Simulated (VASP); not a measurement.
# SnBi3 (Fm-3m) in VASP: single point with PBEsol

Aim: the single point of SnBi3 with PBEsol.

Everything below comes from runs of VASP 6.6.1. Logs are shortened: lines on timing, memory, paths and dates and some standing lists are left out, and cuts for length are marked.

## (1) The cell of the first run

The structure is cubic, space group Fm-3m (No. 225). The conventional cell has a = 7.759 Å, b = 7.759 Å, c = 7.759 Å, α = 90.00°, β = 90.00°, γ = 90.00°. Within 4.4 Å of Sn (site symmetry m-3m) lie 14 Bi at 3.36 to 3.88 Å. Within 4.4 Å of Bi (site symmetry -43m) lie 4 Sn at 3.36 Å and 10 Bi at 3.36 to 3.88 Å. Within 4.4 Å of Bi (site symmetry m-3m) lie 8 Bi at 3.36 Å and 6 Sn at 3.88 Å.

## (2) Single point, PBEsol

POSCAR

```
SnBi3
1.0
    0.0000000000      3.8794476738      3.8794476738
    3.8794476738      0.0000000000      3.8794476738
    3.8794476738      3.8794476738      0.0000000000
Sn Bi
1 3
Direct
    0.0000000000      0.0000000000      0.0000000000
    0.2500000000      0.2500000000      0.2500000000
    0.7500000000      0.7500000000      0.7500000000
    0.5000000000      0.5000000000      0.5000000000
```

INCAR.step1

```
PREC = Accurate ; ENCUT = 520
EDIFF = 1E-7 ; ISMEAR = 0
SIGMA = 0.1 ; LREAL = False
LASPH = True ; NELM = 100
ALGO = Fast ; ISIF = 2
LWAVE = False ; LCHARG = True
GGA = PS ; NBANDS = 38
```

KPOINTS.step1

```
regular mesh
0
Gamma
  10 10 10
```

INCAR.step2

```
PREC = Accurate ; ENCUT = 520
EDIFF = 1E-7 ; ISMEAR = -5
SIGMA = 0.1 ; LREAL = False
LASPH = True ; NELM = 100
ALGO = Fast ; ISIF = 2
LWAVE = False ; LCHARG = False
GGA = PS ; LORBIT = 11
NEDOS = 1001 ; ICHARG = 11
```

KPOINTS.step2

```
regular mesh
0
Gamma
  15 15 15
```

Potentials or basis: VASP PAW PBE potentials, release 64 (Sn_d, Bi_d).

Launch:

```sh
$ cat potpaw_PBE.64/Sn_d/POTCAR potpaw_PBE.64/Bi_d/POTCAR > POTCAR
$ cp INCAR.step1 INCAR
$ cp KPOINTS.step1 KPOINTS
$ mpirun -np 1 vasp_std > vasp.out
$ cp INCAR.step2 INCAR
$ cp KPOINTS.step2 KPOINTS
$ mpirun -np 1 vasp_std > vasp.out
```

OUTCAR:

```text
PREC = Accurate
   ENCUT = 520
   EDIFF = 1E-7
   ISMEAR = -5
   LREAL = False
   LASPH = True
   NELM = 100
   ISIF = 2
   GGA = PS
   LORBIT = 11
   ICHARG = 11

 ion  position               nearest neighbor table
   1  0.000  0.000  0.000-   2 3.36   3 3.36   3 3.36   3 3.36   3 3.36   2 3.36   2 3.36   2 3.36

   2  0.250  0.250  0.250-   1 3.36   4 3.36   1 3.36   1 3.36   1 3.36   4 3.36   4 3.36   4 3.36
                             3 3.88   3 3.88   3 3.88   3 3.88   3 3.88   3 3.88
   3  0.750  0.750  0.750-   1 3.36   4 3.36   4 3.36   4 3.36   4 3.36   1 3.36   1 3.36   1 3.36
                             2 3.88   2 3.88   2 3.88   2 3.88   2 3.88   2 3.88
   4  0.500  0.500  0.500-   2 3.36   3 3.36   2 3.36   2 3.36   2 3.36   3 3.36   3 3.36   3 3.36

  LATTYP: Found a face centered cubic cell.
 ALAT       =     7.7588953476

  Lattice vectors:

 A1 = (   0.0000000000,   3.8794476738,   3.8794476738)
 A2 = (   3.8794476738,   0.0000000000,   3.8794476738)
 A3 = (   3.8794476738,   3.8794476738,   0.0000000000)

Analysis of symmetry for initial positions (statically):
=====================================================================
 Subroutine PRICEL returns:
 Original cell was already a primitive cell.

 Routine SETGRP: Setting up the symmetry group for a
 face centered cubic supercell.

 Subroutine GETGRP returns: Found 48 space group operations
 (whereof 48 operations were pure point group operations)
 out of a pool of 48 trial point group operations.

The static configuration has the point symmetry O_h .

Analysis of symmetry for dynamics (positions and initial velocities):
=====================================================================
 Subroutine PRICEL returns:
 Original cell was already a primitive cell.

 Routine SETGRP: Setting up the symmetry group for a
 face centered cubic supercell.

 Subroutine GETGRP returns: Found 48 space group operations
 (whereof 48 operations were pure point group operations)
 out of a pool of 48 trial point group operations.

The dynamic configuration has the point symmetry O_h .

 Subroutine INISYM returns: Found 48 space group operations
 (whereof 48 operations are pure point group operations),
 and found     1 'primitive' translations

----------------------------------------------------------------------------------------

                                     Primitive cell

  volume of cell :     116.7723

  direct lattice vectors                    reciprocal lattice vectors
     0.000000000  3.879447674  3.879447674    -0.128884326  0.128884326  0.128884326
     3.879447674  0.000000000  3.879447674     0.128884326 -0.128884326  0.128884326
     3.879447674  3.879447674  0.000000000     0.128884326  0.128884326 -0.128884326

  length of vectors
     5.486367515  5.486367515  5.486367515     0.223234202  0.223234202  0.223234202

  position of ions in fractional coordinates (direct lattice)
     0.000000000  0.000000000  0.000000000
     0.250000000  0.250000000  0.250000000
     0.750000000  0.750000000  0.750000000
     0.500000000  0.500000000  0.500000000

  ion indices of the primitive-cell ions
   primitive index   ion index
                 1           1
                 2           2
                 3           3
                 4           4

----------------------------------------------------------------------------------------

 KPOINTS: regular mesh

Automatic generation of k-mesh.
 Grid dimensions read from file:
 generate k-points for:   15   15   15

 Generating k-lattice:

  Cartesian coordinates                     Fractional coordinates (reciprocal lattice)
    -0.008592288  0.008592288  0.008592288     0.066666667  0.000000000  0.000000000
     0.008592288 -0.008592288  0.008592288     0.000000000  0.066666667  0.000000000
     0.008592288  0.008592288 -0.008592288     0.000000000  0.000000000  0.066666667

  Length of vectors
     0.014882280  0.014882280  0.014882280

  Shift w.r.t. Gamma in fractional coordinates (k-lattice)
     0.000000000  0.000000000  0.000000000

 TETIRR: Found    484 inequivalent tetrahedra from    20250

 Subroutine IBZKPT returns following result:
 ===========================================

 Found    120 irreducible k-points:

 Following reciprocal coordinates:
            Coordinates               Weight
  0.000000  0.000000  0.000000      1.000000
  0.066667  0.000000  0.000000      8.000000
  0.133333  0.000000  0.000000      8.000000
  0.200000  0.000000  0.000000      8.000000
  0.266667  0.000000  0.000000      8.000000
  0.333333  0.000000  0.000000      8.000000
[... 16 lines left out ...]
  0.133333  0.133333  0.000000      6.000000
  0.200000  0.133333  0.000000     24.000000
 [... further k-points ...]
   k-points           NKPTS =    120   k-points in BZ     NKDIM =    120   number of bands    NBANDS=     35
   number of dos      NEDOS =   1001   number of ions     NIONS =      4
   total plane-waves  NPLWV =  74088
   dimension x,y,z NGX =    42 NGY =   42 NGZ =   42
   dimension x,y,z NGXF=    84 NGYF=   84 NGZF=   84
   ions per type =               1   3
   NGX,Y,Z   is equivalent  to a cutoff of  12.73, 12.73, 12.73 a.u.
   NGXF,Y,Z  is equivalent  to a cutoff of  25.45, 25.45, 25.45 a.u.
 SYSTEM =  unknown system
   PREC   = accura    normal or accurate (medium, high low for compatibility)
   ISTART =      0    job   : 0-new  1-cont  2-samecut
   ICHARG =     11    charge: 1-file 2-atom 10-const
   ISPIN  =      1    spin polarized calculation?
   LNONCOLLINEAR =      F non collinear calculations
   LSORBIT =      F    spin-orbit coupling
   LASPH  =      T    aspherical Exc in radial PAW
   ENCUT  =  520.0 eV  38.22 Ry    6.18 a.u.  10.20 10.20 10.20*2*pi/ulx,y,z
   NELM   =    100;   NELMIN=  2; NELMDL=  0     # of ELM steps
   EDIFF  = 0.1E-06   stopping-criterion for ELM
   LREAL  =      F    real-space projection
   EDIFFG = 0.1E-05   stopping-criterion for IOM
   NSW    =      0    number of steps for IOM
   IBRION =     -1    ionic relax: 0-MD 1-quasi-New 2-CG
   NFREE  =      0    steps in history (QN), initial steepest desc. (CG)
   ISIF   =      2    stress and relaxation
   ISYM   =      2    0-nonsym 1-usesym 2-fastsym
   POTIM  = 0.5000    time-step for ionic-motion
   TEBEG  =    0.0;   TEEND  =   0.0 temperature during run
   PSTRESS=    0.0 pullay stress
   NELECT =      59.0000    total number of electrons
   NUPDOWN=      -1.0000    fix difference up-down
   EMIN   =  10.00;   EMAX   =-10.00  energy-range for DOS
   EFERMI =   0.00;   METHOD = LEGACY
   ISMEAR =    -5;   SIGMA  =   0.10  broadening in eV -4-tet -1-fermi 0-gaus
   EFERMI_NEDOS =   21; number of points for ismear=-14 and -15
   IALGO  =     68    algorithm
   IMIX   =      4    mixing-type and parameters
     AMIX     =   0.40;   BMIX     =  1.00
     AMIX_MAG =   1.60;   BMIX_MAG =  1.00
  volume/ion in A,a.u.               =      29.19       197.00
  Fermi-wavevector in a.u.,A,eV,Ry     =   1.303904  2.464021 23.132156  1.700166
  Thomas-Fermi vector in A             =   2.434875
   LORBIT       =     11    0 simple, 1 ext, 2 COOP (PROOUT), +10 PAW based schemes
   GGA     = PS    functional components
   LHFCALC =     F    Hartree Fock is set to
   AEXX    =    0.0000 exact exchange contribution
   IVDW    =     0    specifies the selected vdW correction
   LEPSILON=     F    determine dielectric tensor
   LRPA    =     F    only Hartree local field effects (RPA)
 non-spin polarized calculation
 RMM-DIIS sequential band-by-band and
 Fermi weights with tetrahedron method with Bloechl corrections
  energy-cutoff  :      520.00
  volume of cell :      116.77
 maximum number of plane-waves:      3170
 NGX is ok and might be reduce to    42

 number of electron      59.0000018 magnetization

 Free energy of the ion-electron system (eV)
  ---------------------------------------------------
  ext. energy  EPLUGINS =         0.00000000
  ---------------------------------------------------
  free energy    TOTEN  =       -16.86889058 eV

  energy without entropy =      -16.86889058  energy(sigma->0) =      -16.86889058

 E-fermi :   8.1851     XC(G=0): -10.6059

 val. band max:        8.2250296877   @ k =  -0.3333   0.1333   0.0000
 cond. band min:       8.0669466801   @ k =   0.2000   0.1333   0.0667
 fundamental gap:     -0.1580830076
 Fermi energy:         8.1850699253

 k-point     1 :       0.0000    0.0000    0.0000
  band No.  band energies     occupation
      1     -14.7804      2.00000
      2     -14.7804      2.00000
      3     -14.7804      2.00000
      4     -14.7707      2.00000
      5     -14.7707      2.00000
      6     -14.6866      2.00000
[... 27 lines left out ...]
     34      11.7545      0.00000
     35      11.7545      0.00000

 k-point     2 :       0.0667    0.0000    0.0000
  band No.  band energies     occupation
      1     -14.7813      2.00000
      2     -14.7813      2.00000
      3     -14.7807      2.00000
      4     -14.7694      2.00000
      5     -14.7694      2.00000
      6     -14.6860      2.00000
[... 27 lines left out ...]
     34      11.8791      0.00000
     35      11.8791      0.00000

 k-point     3 :       0.1333    0.0000    0.0000
  band No.  band energies     occupation
      1     -14.7840      2.00000
      2     -14.7840      2.00000
      3     -14.7815      2.00000
      4     -14.7656      2.00000
      5     -14.7656      2.00000
      6     -14.6843      2.00000
[... 27 lines left out ...]
     34      12.2328      0.00000
     35      12.2333      0.00000
[... 723 lines left out ...]
 k-point    23 :       0.1333    0.1333    0.0000
  band No.  band energies     occupation
      1     -14.7877      2.00000
      2     -14.7877      2.00000
      3     -14.7755      2.00000
      4     -14.7649      2.00000
      5     -14.7636      2.00000
      6     -14.6883      2.00000
[... 27 lines left out ...]
     34      11.8940      0.00000
     35      12.8301      0.00000

 k-point    24 :       0.2000    0.1333    0.0000
  band No.  band energies     occupation
      1     -14.7911      2.00000
      2     -14.7907      2.00000
      3     -14.7741      2.00000
      4     -14.7609      2.00000
      5     -14.7595      2.00000
      6     -14.6878      2.00000
[... 27 lines left out ...]
     34      12.0897      0.00000
     35      12.2299      0.00000

 [... further k-points ...]

------------------------ aborting loop because EDIFF is reached ----------------------------------------

  FORCE on cell =-STRESS in cart. coord.  units (eV):
  Direction    XX          YY          ZZ          XY          YZ          ZX
  --------------------------------------------------------------------------------------
  -------------------------------------------------------------------------------------
  Total       -0.3241067     -0.3241067     -0.3241067      0.0000000      0.0000000     -0.0000000
  in kB       -4.4469158     -4.4469158     -4.4469158      0.0000000      0.0000000     -0.0000000
  external PRESSURE =      -4.4469158 kB  Pullay stress =       0.0000000 kB

 VOLUME and BASIS-vectors are now :
 -----------------------------------------------------------------------------
  energy-cutoff  :      520.00
  volume of cell :      116.77
      direct lattice vectors                 reciprocal lattice vectors
     0.000000000  3.879447674  3.879447674    -0.128884326  0.128884326  0.128884326
     3.879447674  0.000000000  3.879447674     0.128884326 -0.128884326  0.128884326
     3.879447674  3.879447674  0.000000000     0.128884326  0.128884326 -0.128884326

 POSITION                                       TOTAL-FORCE (eV/Angst)
 -----------------------------------------------------------------------------------
      0.00000      0.00000      0.00000         0.000000     -0.000000     -0.000000
      1.93972      1.93972      1.93972        -0.000000     -0.000000      0.000000
      5.81917      5.81917      5.81917         0.000000      0.000000     -0.000000
      3.87945      3.87945      3.87945         0.000000     -0.000000     -0.000000
 -----------------------------------------------------------------------------------
    total drift:                               -0.000000     -0.000000      0.000000

  FREE ENERGIE OF THE ION-ELECTRON SYSTEM (eV)
  ---------------------------------------------------
  free  energy   TOTEN  =       -16.8688905783 eV

  energy  without entropy=      -16.8688905783  energy(sigma->0) =      -16.86889058

 total charge

# of ion       s       p       d       tot
------------------------------------------
    1        1.299   0.866   9.970  12.134
    2        1.543   1.288   9.925  12.755
    3        1.543   1.288   9.925  12.755
    4        1.548   1.271   9.928  12.747
--------------------------------------------------
tot          5.932   4.712  39.747  50.391
```

Wall time 19 min (1 thread of Oxide Virtual Turin-like, shared host); peak memory 0.5 GiB.

What came out:

* Valence electrons inside the program's atomic spheres: Sn 12.13; Bi 12.76, 12.75 (each value once)

Levels at points of the mesh, in eV from the Fermi level:
| k point | band 28 | band 29 | band 30 | band 31 | band 32 | band 33 |
| --- | --- | --- | --- | --- | --- | --- |
| (0.00, 0.00, 0.00) | -2.22 | -2.22 | -2.22 | -1.36 | -1.36 | -1.36 |

Caveat: the PAW data sets were made with another functional, which shifts forces and pressure a little; spin-orbit coupling is left out, which moves the levels of the heavy elements.
